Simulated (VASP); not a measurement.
# InRh (Pm-3m) in VASP: a series of runs

One crystal, InRh, is run at these levels: r2SCAN; tasks: single point, relaxation of cell and atoms.

All numbers are computed with VASP 6.6.1; they aren't measurements. Logs are shortened: lines on timing, memory, paths and dates and some standing lists are left out, and cuts for length are marked.

### 1 The structure

Symmetry: Pm-3m, No. 221, cubic system. Conventional cell: a = 3.204 Å, b = 3.204 Å, c = 3.204 Å, α = 90.00°, β = 90.00°, γ = 90.00°. In (site symmetry m-3m) has 8 Rh at 2.77 Å as nearest neighbours. Rh (site symmetry m-3m) is surrounded by 8 In at 2.77 Å.

### 2 Single point, r2SCAN

The input, POSCAR:

```
InRh
1.0
    3.2042501546      0.0000000000      0.0000000000
    0.0000000000      3.2042501546      0.0000000000
    0.0000000000      0.0000000000      3.2042501546
In Rh
1 1
Direct
    0.5000000000      0.5000000000      0.5000000000
    0.0000000000      0.0000000000      0.0000000000
```

The input, INCAR.step1:

```
SYSTEM = InRh
  PREC = Accurate
  ENCUT = 520
  ISMEAR = 0
  SIGMA = 0.1
  LREAL = .False.
  LASPH = .True.
  NELM = 100
  NBANDS = 21
  GGA = PE
  ALGO = Normal
  EDIFF = 1E-4
  LWAVE = .True.
  LCHARG = .False.
```

The input, INCAR.step2:

```
SYSTEM = InRh
  PREC = Accurate
  ENCUT = 520
  EDIFF = 1E-7
  ISMEAR = 0
  SIGMA = 0.1
  LREAL = .False.
  LASPH = .True.
  NELM = 100
  ALGO = Normal
  ISIF = 2
  LWAVE = .False.
  LCHARG = .True.
  METAGGA = R2SCAN
  LMIXTAU = .True.
  LELF = .True.
  LVHAR = .True.
  NBANDS = 21
  ISTART = 1
```

The input, KPOINTS:

```
regular mesh
0
Gamma
  14 14 14
  0 0 0
```

Potentials or basis: VASP PAW PBE potentials, release 64 (In_d, Rh_pv).

Launch:

```
cat potpaw_PBE.64/In_d/POTCAR potpaw_PBE.64/Rh_pv/POTCAR > POTCAR
cp INCAR.step1 INCAR
mpirun -np 1 vasp_std > vasp.out
cp INCAR.step2 INCAR
mpirun -np 1 vasp_std > vasp.out
```

OUTCAR:

```text
SYSTEM = InRh
   PREC = Accurate
   ENCUT = 520
   EDIFF = 1E-7
   ISMEAR = 0
   LREAL = .False.
   LASPH = .True.
   NELM = 100
   ISIF = 2
   METAGGA = R2SCAN
   ISTART = 1

 ion  position               nearest neighbor table
   1  0.500  0.500  0.500-   2 2.77   2 2.77   2 2.77   2 2.77   2 2.77   2 2.77   2 2.77   2 2.77

   2  0.000  0.000  0.000-   1 2.77   1 2.77   1 2.77   1 2.77   1 2.77   1 2.77   1 2.77   1 2.77

  LATTYP: Found a simple cubic cell.
 ALAT       =     3.2042501546

  Lattice vectors:

 A1 = (   3.2042501546,   0.0000000000,   0.0000000000)
 A2 = (   0.0000000000,   3.2042501546,   0.0000000000)
 A3 = (   0.0000000000,   0.0000000000,   3.2042501546)

Analysis of symmetry for initial positions (statically):
=====================================================================
 Subroutine PRICEL returns:
 Original cell was already a primitive cell.

 Routine SETGRP: Setting up the symmetry group for a
 simple cubic supercell.

 Subroutine GETGRP returns: Found 48 space group operations
 (whereof 48 operations were pure point group operations)
 out of a pool of 48 trial point group operations.

The static configuration has the point symmetry O_h .

Analysis of symmetry for dynamics (positions and initial velocities):
=====================================================================
 Subroutine PRICEL returns:
 Original cell was already a primitive cell.

 Routine SETGRP: Setting up the symmetry group for a
 simple cubic supercell.

 Subroutine GETGRP returns: Found 48 space group operations
 (whereof 48 operations were pure point group operations)
 out of a pool of 48 trial point group operations.

The dynamic configuration has the point symmetry O_h .

 Subroutine INISYM returns: Found 48 space group operations
 (whereof 48 operations are pure point group operations),
 and found     1 'primitive' translations

----------------------------------------------------------------------------------------

                                     Primitive cell

  volume of cell :      32.8987

  direct lattice vectors                    reciprocal lattice vectors
     3.204250155  0.000000000  0.000000000     0.312085496  0.000000000  0.000000000
     0.000000000  3.204250155  0.000000000     0.000000000  0.312085496  0.000000000
     0.000000000  0.000000000  3.204250155     0.000000000  0.000000000  0.312085496

  length of vectors
     3.204250155  3.204250155  3.204250155     0.312085496  0.312085496  0.312085496

  position of ions in fractional coordinates (direct lattice)
     0.500000000  0.500000000  0.500000000
     0.000000000  0.000000000  0.000000000

  ion indices of the primitive-cell ions
   primitive index   ion index
                 1           1
                 2           2

----------------------------------------------------------------------------------------

 KPOINTS: regular mesh

Automatic generation of k-mesh.
 Grid dimensions read from file:
 generate k-points for:   14   14   14

 Generating k-lattice:

  Cartesian coordinates                     Fractional coordinates (reciprocal lattice)
     0.022291821  0.000000000  0.000000000     0.071428571  0.000000000  0.000000000
     0.000000000  0.022291821  0.000000000     0.000000000  0.071428571  0.000000000
     0.000000000  0.000000000  0.022291821     0.000000000  0.000000000  0.071428571

  Length of vectors
     0.022291821  0.022291821  0.022291821

  Shift w.r.t. Gamma in fractional coordinates (k-lattice)
     0.000000000  0.000000000  0.000000000

 Subroutine IBZKPT returns following result:
 ===========================================

 Found    120 irreducible k-points:

 Following reciprocal coordinates:
            Coordinates               Weight
  0.000000  0.000000  0.000000      1.000000
  0.071429  0.000000  0.000000      6.000000
  0.142857  0.000000  0.000000      6.000000
  0.214286  0.000000  0.000000      6.000000
  0.285714  0.000000  0.000000      6.000000
  0.357143  0.000000  0.000000      6.000000
[... 16 lines left out ...]
  0.285714  0.214286  0.000000     24.000000
  0.357143  0.214286  0.000000     24.000000
 [... further k-points ...]
   k-points           NKPTS =    120   k-points in BZ     NKDIM =    120   number of bands    NBANDS=     21
   number of dos      NEDOS =    301   number of ions     NIONS =      2
   total plane-waves  NPLWV =  13824
   dimension x,y,z NGX =    24 NGY =   24 NGZ =   24
   dimension x,y,z NGXF=    48 NGYF=   48 NGZF=   48
   ions per type =               1   1
   NGX,Y,Z   is equivalent  to a cutoff of  12.45, 12.45, 12.45 a.u.
   NGXF,Y,Z  is equivalent  to a cutoff of  24.90, 24.90, 24.90 a.u.
 SYSTEM =  InRh
   PREC   = accura    normal or accurate (medium, high low for compatibility)
   ISTART =      1    job   : 0-new  1-cont  2-samecut
   ICHARG =      0    charge: 1-file 2-atom 10-const
   ISPIN  =      1    spin polarized calculation?
   LNONCOLLINEAR =      F non collinear calculations
   LSORBIT =      F    spin-orbit coupling
   LASPH  =      T    aspherical Exc in radial PAW
   ENCUT  =  520.0 eV  38.22 Ry    6.18 a.u.   5.96  5.96  5.96*2*pi/ulx,y,z
   NELM   =    100;   NELMIN=  2; NELMDL=  0     # of ELM steps
   EDIFF  = 0.1E-06   stopping-criterion for ELM
   LREAL  =      F    real-space projection
   EDIFFG = 0.1E-05   stopping-criterion for IOM
   NSW    =      0    number of steps for IOM
   IBRION =     -1    ionic relax: 0-MD 1-quasi-New 2-CG
   NFREE  =      0    steps in history (QN), initial steepest desc. (CG)
   ISIF   =      2    stress and relaxation
   ISYM   =      2    0-nonsym 1-usesym 2-fastsym
   POTIM  = 0.5000    time-step for ionic-motion
   TEBEG  =    0.0;   TEEND  =   0.0 temperature during run
   PSTRESS=    0.0 pullay stress
   NELECT =      28.0000    total number of electrons
   NUPDOWN=      -1.0000    fix difference up-down
   EMIN   =  10.00;   EMAX   =-10.00  energy-range for DOS
   EFERMI =   0.00;   METHOD = LEGACY
   ISMEAR =     0;   SIGMA  =   0.10  broadening in eV -4-tet -1-fermi 0-gaus
   EFERMI_NEDOS =   21; number of points for ismear=-14 and -15
   IALGO  =     38    algorithm
   IMIX   =      4    mixing-type and parameters
     AMIX     =   0.40;   BMIX     =  1.00
     AMIX_MAG =   1.60;   BMIX_MAG =  1.00
  volume/ion in A,a.u.               =      16.45       111.01
  Fermi-wavevector in a.u.,A,eV,Ry     =   1.551438  2.931793 32.748678  2.406960
  Thomas-Fermi vector in A             =   2.655957
   LORBIT       =      0    0 simple, 1 ext, 2 COOP (PROOUT), +10 PAW based schemes
   METAGGA = R2SCAN    functional components
   LHFCALC =     F    Hartree Fock is set to
   AEXX    =    0.0000 exact exchange contribution
   IVDW    =     0    specifies the selected vdW correction
   LEPSILON=     F    determine dielectric tensor
   LRPA    =     F    only Hartree local field effects (RPA)
 non-spin polarized calculation
 Gauss-broadening in eV      SIGMA  =   0.10
  energy-cutoff  :      520.00
  volume of cell :       32.90
 maximum number of plane-waves:       912
 NGX is ok and might be reduce to    24
   NGX = 11   NGY = 11   NGZ = 11

 number of electron      28.0000003 magnetization

 Free energy of the ion-electron system (eV)
  ---------------------------------------------------
  ext. energy  EPLUGINS =         0.00000000
  ---------------------------------------------------
  free energy    TOTEN  =       -47.72303003 eV

  energy without entropy =      -47.71756660  energy(sigma->0) =      -47.72029832

 E-fermi :  11.4306     XC(G=0): -13.8368

 val. band max:       11.4271051277   @ k =   0.5000   0.2143   0.0000
 cond. band min:      11.4547794045   @ k =   0.5000   0.1429   0.0000
 fundamental gap:      0.0276742768
 Fermi energy:        11.4305724064

 k-point     1 :       0.0000    0.0000    0.0000
  band No.  band energies     occupation
      1     -36.1645      2.00000
      2     -36.1645      2.00000
      3     -36.1645      2.00000
      4      -4.1851      2.00000
      5      -4.1851      2.00000
      6      -3.6738      2.00000
[... 13 lines left out ...]
     20      23.4330      0.00000
     21      28.1991      0.00000

 k-point     2 :       0.0714    0.0000    0.0000
  band No.  band energies     occupation
      1     -36.1682      2.00000
      2     -36.1643      2.00000
      3     -36.1643      2.00000
      4      -4.1810      2.00000
      5      -4.1632      2.00000
      6      -3.6801      2.00000
[... 13 lines left out ...]
     20      23.9919      0.00000
     21      28.1052      0.00000

 k-point     3 :       0.1429    0.0000    0.0000
  band No.  band energies     occupation
      1     -36.1783      2.00000
      2     -36.1636      2.00000
      3     -36.1636      2.00000
      4      -4.1696      2.00000
      5      -4.1021      2.00000
      6      -3.6974      2.00000
[... 13 lines left out ...]
     20      25.6727      0.00000
     21      27.8816      0.00000

 k-point     4 :       0.2143    0.0000    0.0000
  band No.  band energies     occupation
      1     -36.1928      2.00000
      2     -36.1625      2.00000
      3     -36.1625      2.00000
      4      -4.1531      2.00000
      5      -4.0139      2.00000
      6      -3.7222      2.00000
[... 13 lines left out ...]
     20      27.6468      0.00000
     21      27.8455      0.00000

 k-point     5 :       0.2857    0.0000    0.0000
  band No.  band energies     occupation
      1     -36.2090      2.00000
      2     -36.1614      2.00000
      3     -36.1614      2.00000
      4      -4.1347      2.00000
      5      -3.9164      2.00000
      6      -3.7496      2.00000
[... 13 lines left out ...]
     20      27.4030      0.00000
     21      27.4030      0.00000

 k-point     6 :       0.3571    0.0000    0.0000
  band No.  band energies     occupation
      1     -36.2235      2.00000
      2     -36.1604      2.00000
      3     -36.1604      2.00000
      4      -4.1180      2.00000
      5      -3.8289      2.00000
      6      -3.7742      2.00000
[... 13 lines left out ...]
     20      26.1044      0.00000
     21      26.1044      0.00000

 k-point     7 :       0.4286    0.0000    0.0000
  band No.  band energies     occupation
      1     -36.2335      2.00000
      2     -36.1596      2.00000
      3     -36.1596      2.00000
      4      -4.1065      2.00000
      5      -3.7911      2.00000
      6      -3.7911      2.00000
[... 13 lines left out ...]
     20      24.6497      0.00000
     21      24.6497      0.00000
[... 291 lines left out ...]
      1     -36.2319      2.00000
      2     -36.1727      2.00000
      3     -36.1584      2.00000
      4      -4.0572      2.00000
      5      -3.8548      2.00000
      6      -3.8016      2.00000
[... 13 lines left out ...]
     20      24.9104      0.00000
     21      25.6332      0.00000

 k-point    21 :       0.5000    0.1429    0.0000
  band No.  band energies     occupation
      1     -36.2354      2.00000
      2     -36.1724      2.00000
      3     -36.1582      2.00000
      4      -4.0534      2.00000
      5      -3.8626      2.00000
      6      -3.8080      2.00000
[... 13 lines left out ...]
     20      23.9911      0.00000
     21      25.7078      0.00000

 k-point    22 :       0.2143    0.2143    0.0000
  band No.  band energies     occupation
      1     -36.1912      2.00000
      2     -36.1894      2.00000
      3     -36.1603      2.00000
      4      -4.0677      2.00000
      5      -3.9022      2.00000
      6      -3.8062      2.00000
[... 13 lines left out ...]
     20      26.2782      0.00000
     21      27.5770      0.00000

 k-point    23 :       0.2857    0.2143    0.0000
  band No.  band energies     occupation
      1     -36.2062      2.00000
      2     -36.1888      2.00000
      3     -36.1591      2.00000
      4      -4.0441      2.00000
      5      -3.8523      2.00000
      6      -3.8133      2.00000
[... 13 lines left out ...]
     20      26.0234      0.00000
     21      27.8649      0.00000

 k-point    24 :       0.3571    0.2143    0.0000
  band No.  band energies     occupation
      1     -36.2204      2.00000
      2     -36.1875      2.00000
      3     -36.1579      2.00000
      4      -4.0277      2.00000
      5      -3.8927      2.00000
      6      -3.7940      2.00000
[... 13 lines left out ...]
     20      25.6134      0.00000
     21      26.5051      0.00000

 [... further k-points ...]

------------------------ aborting loop because EDIFF is reached ----------------------------------------

  FORCE on cell =-STRESS in cart. coord.  units (eV):
  Direction    XX          YY          ZZ          XY          YZ          ZX
  --------------------------------------------------------------------------------------
  -------------------------------------------------------------------------------------
  Total        0.1680074      0.1680074      0.1680074     -0.0000000      0.0000000     -0.0000000
  in kB        8.1820075      8.1820075      8.1820075     -0.0000000      0.0000000     -0.0000000
  external PRESSURE =       8.1820075 kB  Pullay stress =       0.0000000 kB

 VOLUME and BASIS-vectors are now :
 -----------------------------------------------------------------------------
  energy-cutoff  :      520.00
  volume of cell :       32.90
      direct lattice vectors                 reciprocal lattice vectors
     3.204250155  0.000000000  0.000000000     0.312085496  0.000000000  0.000000000
     0.000000000  3.204250155  0.000000000     0.000000000  0.312085496  0.000000000
     0.000000000  0.000000000  3.204250155     0.000000000  0.000000000  0.312085496

 POSITION                                       TOTAL-FORCE (eV/Angst)
 -----------------------------------------------------------------------------------
      1.60213      1.60213      1.60213         0.000000      0.000000      0.000000
      0.00000      0.00000      0.00000         0.000000      0.000000      0.000000
 -----------------------------------------------------------------------------------
    total drift:                                0.000000      0.000000     -0.000000

  FREE ENERGIE OF THE ION-ELECTRON SYSTEM (eV)
  ---------------------------------------------------
  free  energy   TOTEN  =       -47.7230300309 eV

  energy  without entropy=      -47.7175666017  energy(sigma->0) =      -47.72029832
```

It took 84 s on 1 thread of Intel Xeon Platinum 8488C (Sapphire Rapids), shared host; peak memory 0.21 GiB.

Results:

| Item | Value |
| --- | --- |
| Free energy | -47.7230 eV |
| Pressure | 0.8 GPa |
| Band gap on the k mesh | none (metal or under the smearing width) |

Levels at points of the mesh, in eV from the Fermi level:
| k point | band 12 | band 13 | band 14 | band 15 | band 16 | band 17 |
| --- | --- | --- | --- | --- | --- | --- |
| (0.00, 0.00, 0.00) | -1.37 | -1.37 | -1.37 | 4.88 | 4.88 | 4.88 |
| (0.50, 0.00, 0.00) | -2.79 | -2.79 | -1.48 | 0.03 | 10.40 | 11.30 |
| (0.50, 0.50, 0.00) | -2.44 | -1.96 | -1.96 | -0.57 | 3.07 | 3.77 |
| (0.50, 0.50, 0.50) | -0.51 | -0.51 | 0.61 | 4.37 | 4.37 | 4.37 |

Caveat: the PAW data sets were made with another functional, which shifts forces and pressure a little.

(Part 1 of 2 ends here.)
